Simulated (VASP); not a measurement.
# Ta3Ru (I4mm) in VASP: single point with r2SCAN

Aim: the single point of Ta3Ru with r2SCAN.

Program: VASP 6.6.1. These are calculated values, not measurements. Logs are shortened: lines on timing, memory, paths and dates and some standing lists are left out, and cuts for length are marked.

**1. The cell of the first run**

It takes space group I4mm (No. 107, tetragonal). The conventional cell has a = 4.546 Å, b = 4.546 Å, c = 6.429 Å, α = 90.00°, β = 90.00°, γ = 90.00°. Ta (site symmetry 2mm) has 4 Ru at 2.75 to 2.82 Å and 10 Ta at 2.77 to 3.21 Å within 3.6 Å. Within 3.6 Å of Ta (site symmetry 4mm) lie 8 Ta at 2.77 to 2.80 Å and 6 Ru at 3.19 to 3.24 Å. Within 3.6 Å of Ru (site symmetry 4mm) lie 14 Ta at 2.75 to 3.24 Å.

**2. Single point, r2SCAN (atoms displaced along a vibrational mode)**

Input file POSCAR:

```
Ta3Ru
1.0
    0.0000000000      3.2145212709      3.2145212709
    3.2145212709      0.0000000000      3.2145212709
    3.2145212709      3.2145212709      0.0000000000
Ta Ru
3 1
Direct
    0.2474621482      0.2525378518      0.2474621482
    0.7474621482      0.7525378518      0.7474621482
    0.5018176837      0.4981823163      0.5018176837
    0.0058329059     -0.0058329059      0.0058329059
```

Input file INCAR.step1:

```
SYSTEM = Ta3Ru
PREC = Accurate
ENCUT = 550
ISMEAR = 0
SIGMA = 0.15
LREAL = .False.
LASPH = .True.
NELM = 120
NBANDS = 32
GGA = PE
ALGO = Normal
EDIFF = 1E-5
LWAVE = .True.
LCHARG = .False.
GGA_COMPAT = .False.
```

Input file INCAR.step2:

```
SYSTEM = Ta3Ru
PREC = Accurate
ENCUT = 550
EDIFF = 1E-6
ISMEAR = 0
SIGMA = 0.15
LREAL = .False.
LASPH = .True.
NELM = 120
ALGO = Normal
ISIF = 2
LWAVE = .False.
LCHARG = .False.
METAGGA = R2SCAN
LMIXTAU = .True.
NBANDS = 32
ISTART = 1
GGA_COMPAT = .False.
```

Input file KPOINTS:

```
Automatic mesh
0
Gamma
  14 14 14
  0 0 0
```

Potentials or basis: VASP PAW PBE potentials, release 64 (Ta_pv, Ru_pv).

Started as:

```
> cat potpaw_PBE.64/Ta_pv/POTCAR potpaw_PBE.64/Ru_pv/POTCAR > POTCAR
> cp INCAR.step1 INCAR
> mpirun -np 1 vasp_std > vasp.out
> cp INCAR.step2 INCAR
> mpirun -np 1 vasp_std > vasp.out
```

OUTCAR:

```text
SYSTEM = Ta3Ru
   PREC = Accurate
   ENCUT = 550
   EDIFF = 1E-6
   ISMEAR = 0
   LREAL = .False.
   LASPH = .True.
   NELM = 120
   ISIF = 2
   METAGGA = R2SCAN
   ISTART = 1

 ion  position               nearest neighbor table
   1  0.247  0.253  0.247-   4 2.75   4 2.75   3 2.77   3 2.77   3 2.80   3 2.80   4 2.82   4 2.82
                             2 3.21   2 3.21   2 3.21   2 3.21   2 3.21   2 3.21
   2  0.747  0.753  0.747-   4 2.75   4 2.75   3 2.77   3 2.77   3 2.80   3 2.80   4 2.82   4 2.82
                             1 3.21   1 3.21   1 3.21   1 3.21   1 3.21   1 3.21
   3  0.502  0.498  0.502-   1 2.77   1 2.77   2 2.77   2 2.77   1 2.80   2 2.80   1 2.80   2 2.80
                             4 3.19   4 3.21   4 3.21   4 3.21   4 3.21   4 3.24
   4  0.006  0.994  0.006-   2 2.75   2 2.75   1 2.75   1 2.75   2 2.82   1 2.82   2 2.82   1 2.82
                             3 3.19   3 3.21   3 3.21   3 3.21   3 3.21   3 3.24

  LATTYP: Found a face centered cubic cell.
 ALAT       =     6.4290425418

  Lattice vectors:

 A1 = (   0.0000000000,   3.2145212709,   3.2145212709)
 A2 = (   3.2145212709,   0.0000000000,   3.2145212709)
 A3 = (   3.2145212709,   3.2145212709,   0.0000000000)

Analysis of symmetry for initial positions (statically):
=====================================================================
 Subroutine PRICEL returns:
 Original cell was already a primitive cell.

 Routine SETGRP: Setting up the symmetry group for a
 face centered cubic supercell.

 Subroutine GETGRP returns: Found  8 space group operations
 (whereof  8 operations were pure point group operations)
 out of a pool of 48 trial point group operations.

The static configuration has the point symmetry C_4v.

Analysis of symmetry for dynamics (positions and initial velocities):
=====================================================================
 Subroutine PRICEL returns:
 Original cell was already a primitive cell.

 Routine SETGRP: Setting up the symmetry group for a
 face centered cubic supercell.

 Subroutine GETGRP returns: Found  8 space group operations
 (whereof  8 operations were pure point group operations)
 out of a pool of 48 trial point group operations.

The dynamic configuration has the point symmetry C_4v.

 Subroutine INISYM returns: Found  8 space group operations
 (whereof  8 operations are pure point group operations),
 and found     1 'primitive' translations

----------------------------------------------------------------------------------------

                                     Primitive cell

  volume of cell :      66.4322

  direct lattice vectors                    reciprocal lattice vectors
     0.000000000  3.214521271  3.214521271    -0.155544157  0.155544157  0.155544157
     3.214521271  0.000000000  3.214521271     0.155544157 -0.155544157  0.155544157
     3.214521271  3.214521271  0.000000000     0.155544157  0.155544157 -0.155544157

  length of vectors
     4.546019578  4.546019578  4.546019578     0.269410382  0.269410382  0.269410382

  position of ions in fractional coordinates (direct lattice)
     0.247462148  0.252537852  0.247462148
     0.747462148  0.752537852  0.747462148
     0.501817684  0.498182316  0.501817684
     0.005832906  0.994167094  0.005832906

  ion indices of the primitive-cell ions
   primitive index   ion index
                 1           1
                 2           2
                 3           3
                 4           4

----------------------------------------------------------------------------------------

 KPOINTS: Automatic mesh

Automatic generation of k-mesh.
 Grid dimensions read from file:
 generate k-points for:   14   14   14

 Generating k-lattice:

  Cartesian coordinates                     Fractional coordinates (reciprocal lattice)
    -0.011110297  0.011110297  0.011110297     0.071428571  0.000000000  0.000000000
     0.011110297 -0.011110297  0.011110297     0.000000000  0.071428571  0.000000000
     0.011110297  0.011110297 -0.011110297     0.000000000  0.000000000  0.071428571

  Length of vectors
     0.019243599  0.019243599  0.019243599

  Shift w.r.t. Gamma in fractional coordinates (k-lattice)
     0.000000000  0.000000000  0.000000000

 Subroutine IBZKPT returns following result:
 ===========================================

 Found    244 irreducible k-points:

 Following reciprocal coordinates:
            Coordinates               Weight
  0.000000  0.000000  0.000000      1.000000
  0.071429  0.000000  0.000000      8.000000
  0.142857  0.000000  0.000000      8.000000
  0.214286  0.000000  0.000000      8.000000
  0.285714  0.000000  0.000000      8.000000
  0.357143  0.000000  0.000000      8.000000
[... 16 lines left out ...]
 -0.428571  0.071429  0.000000     16.000000
  0.071429  0.000000 -0.428571      8.000000
 [... further k-points ...]
   k-points           NKPTS =    244   k-points in BZ     NKDIM =    244   number of bands    NBANDS=     32
   number of dos      NEDOS =    301   number of ions     NIONS =      4
   total plane-waves  NPLWV =  46656
   dimension x,y,z NGX =    36 NGY =   36 NGZ =   36
   dimension x,y,z NGXF=    72 NGYF=   72 NGZF=   72
   ions per type =               3   1
   NGX,Y,Z   is equivalent  to a cutoff of  13.17, 13.17, 13.17 a.u.
   NGXF,Y,Z  is equivalent  to a cutoff of  26.33, 26.33, 26.33 a.u.
 SYSTEM =  Ta3Ru
   PREC   = accura    normal or accurate (medium, high low for compatibility)
   ISTART =      1    job   : 0-new  1-cont  2-samecut
   ICHARG =      0    charge: 1-file 2-atom 10-const
   ISPIN  =      1    spin polarized calculation?
   LNONCOLLINEAR =      F non collinear calculations
   LSORBIT =      F    spin-orbit coupling
   LASPH  =      T    aspherical Exc in radial PAW
   ENCUT  =  550.0 eV  40.42 Ry    6.36 a.u.   8.69  8.69  8.69*2*pi/ulx,y,z
   NELM   =    120;   NELMIN=  2; NELMDL=  0     # of ELM steps
   EDIFF  = 0.1E-05   stopping-criterion for ELM
   LREAL  =      F    real-space projection
   EDIFFG = 0.1E-04   stopping-criterion for IOM
   NSW    =      0    number of steps for IOM
   IBRION =     -1    ionic relax: 0-MD 1-quasi-New 2-CG
   NFREE  =      0    steps in history (QN), initial steepest desc. (CG)
   ISIF   =      2    stress and relaxation
   ISYM   =      2    0-nonsym 1-usesym 2-fastsym
   POTIM  = 0.5000    time-step for ionic-motion
   TEBEG  =    0.0;   TEEND  =   0.0 temperature during run
   PSTRESS=    0.0 pullay stress
   NELECT =      47.0000    total number of electrons
   NUPDOWN=      -1.0000    fix difference up-down
   EMIN   =  10.00;   EMAX   =-10.00  energy-range for DOS
   EFERMI =   0.00;   METHOD = LEGACY
   ISMEAR =     0;   SIGMA  =   0.15  broadening in eV -4-tet -1-fermi 0-gaus
   EFERMI_NEDOS =   21; number of points for ismear=-14 and -15
   IALGO  =     38    algorithm
   IMIX   =      4    mixing-type and parameters
     AMIX     =   0.40;   BMIX     =  1.00
     AMIX_MAG =   1.60;   BMIX_MAG =  1.00
  volume/ion in A,a.u.               =      16.61       112.08
  Fermi-wavevector in a.u.,A,eV,Ry     =   1.458751  2.756640 28.952576  2.127954
  Thomas-Fermi vector in A             =   2.575399
   LORBIT       =      0    0 simple, 1 ext, 2 COOP (PROOUT), +10 PAW based schemes
   METAGGA = R2SCAN    functional components
   LHFCALC =     F    Hartree Fock is set to
   AEXX    =    0.0000 exact exchange contribution
   IVDW    =     0    specifies the selected vdW correction
   LEPSILON=     F    determine dielectric tensor
   LRPA    =     F    only Hartree local field effects (RPA)
 non-spin polarized calculation
 Gauss-broadening in eV      SIGMA  =   0.15
  energy-cutoff  :      550.00
  volume of cell :       66.43
 maximum number of plane-waves:      1972
   NGX = 17   NGY = 17   NGZ = 17

 number of electron      46.9999995 magnetization

 Free energy of the ion-electron system (eV)
  ---------------------------------------------------
  ext. energy  EPLUGINS =         0.00000000
  ---------------------------------------------------
  free energy    TOTEN  =      -172.10533292 eV

  energy without entropy =     -172.08004848  energy(sigma->0) =     -172.09269070

 E-fermi :   7.1589     XC(G=0): -14.2214

 val. band max:        7.1587163671   @ k =   0.2857   0.0714   0.3571
 cond. band min:       7.1650781997   @ k =   0.2857   0.0000   0.4286
 fundamental gap:      0.0063618326
 Fermi energy:         7.1588997550

 k-point     1 :       0.0000    0.0000    0.0000
  band No.  band energies     occupation
      1     -37.0102      2.00000
      2     -37.0102      2.00000
      3     -37.0094      2.00000
      4     -28.2247      2.00000
      5     -28.2247      2.00000
      6     -28.2188      2.00000
[... 24 lines left out ...]
     31      12.8392      0.00000
     32      12.8543      0.00000

 k-point     2 :       0.0714    0.0000    0.0000
  band No.  band energies     occupation
      1     -37.0103      2.00000
      2     -37.0103      2.00000
      3     -37.0095      2.00000
      4     -28.2591      2.00000
      5     -28.2357      2.00000
      6     -28.2298      2.00000
[... 24 lines left out ...]
     31      12.3659      0.00000
     32      12.8826      0.00000

 k-point     3 :       0.1429    0.0000    0.0000
  band No.  band energies     occupation
      1     -37.0106      2.00000
      2     -37.0105      2.00000
      3     -37.0095      2.00000
      4     -28.2971      2.00000
      5     -28.2584      2.00000
      6     -28.2540      2.00000
[... 24 lines left out ...]
     31      12.1083      0.00000
     32      12.8393      0.00000

 k-point     4 :       0.2143    0.0000    0.0000
  band No.  band energies     occupation
      1     -37.0110      2.00000
      2     -37.0108      2.00000
      3     -37.0096      2.00000
      4     -28.3164      2.00000
      5     -28.2827      2.00000
      6     -28.2788      2.00000
[... 654 lines left out ...]
     31      11.7448      0.00000
     32      12.0073      0.00000

 k-point    23 :      -0.4286    0.0714    0.0000
  band No.  band energies     occupation
      1     -37.0122      2.00000
      2     -37.0117      2.00000
      3     -37.0096      2.00000
      4     -28.3460      2.00000
      5     -28.3323      2.00000
      6     -28.2798      2.00000
[... 24 lines left out ...]
     31      11.7648      0.00000
     32      11.8545      0.00000

 k-point    24 :       0.0714    0.0000   -0.4286
  band No.  band energies     occupation
      1     -37.0122      2.00000
      2     -37.0117      2.00000
      3     -37.0097      2.00000
      4     -28.3426      2.00000
      5     -28.3358      2.00000
      6     -28.2800      2.00000
[... 24 lines left out ...]
     31      11.7464      0.00000
     32      11.8706      0.00000

 [... further k-points ...]
[... 5 lines left out ...]
  --------------------------------------------------------------------------------------
  -------------------------------------------------------------------------------------
  Total        0.5012728      0.4354524      0.5012728      0.0000000      0.0000000      0.0000000
  in kB       12.0894305     10.5020092     12.0894305      0.0000000      0.0000000      0.0000000
  external PRESSURE =      11.5602900 kB  Pullay stress =       0.0000000 kB

 VOLUME and BASIS-vectors are now :
 -----------------------------------------------------------------------------
  energy-cutoff  :      550.00
  volume of cell :       66.43
      direct lattice vectors                 reciprocal lattice vectors
     0.000000000  3.214521271  3.214521271    -0.155544157  0.155544157  0.155544157
     3.214521271  0.000000000  3.214521271     0.155544157 -0.155544157  0.155544157
     3.214521271  3.214521271  0.000000000     0.155544157  0.155544157 -0.155544157

 POSITION                                       TOTAL-FORCE (eV/Angst)
 -----------------------------------------------------------------------------------
      1.60726      1.59094      1.60726         0.000000      0.378448      0.000000
      4.82178      4.80547      4.82178         0.000000      0.378448      0.000000
      3.21452      3.22621      3.21452         0.000000     -0.267541      0.000000
      3.21452      0.03750      3.21452         0.000000     -0.489354      0.000000
 -----------------------------------------------------------------------------------
    total drift:                               -0.000000     -0.000465     -0.000000

  FREE ENERGIE OF THE ION-ELECTRON SYSTEM (eV)
  ---------------------------------------------------
  free  energy   TOTEN  =      -172.1053329230 eV

  energy  without entropy=     -172.0800484828  energy(sigma->0) =     -172.09269070
```

It took 39 min on 1 thread of Intel Xeon 8259CL, shared host; peak memory 0.58 GiB.

What came out:

| Property | Result |
| --- | --- |
| Free energy | -172.1053 eV |
| Pressure | 1.2 GPa |
| Largest force | 0.489 eV/Å |
| Band gap on the k mesh | zero (an odd number of electrons rules out a gap without spin polarisation) |

Forces on the atoms (eV/Å):
```
Ta   0.000  0.378  0.000
Ta   0.000  0.378  0.000
Ta   0.000 -0.268  0.000
Ru   0.000 -0.489  0.000
```

Stress tensor (GPa, compression positive):
```
1.21 0.00 0.00
0.00 1.05 0.00
0.00 0.00 1.21
```

Caveat: the cell differs from its parent crystal (atoms displaced along a vibrational mode); the PAW data sets were made with another functional, which shifts forces and pressure a little; spin-orbit coupling is left out, which moves the levels of the heavy elements.
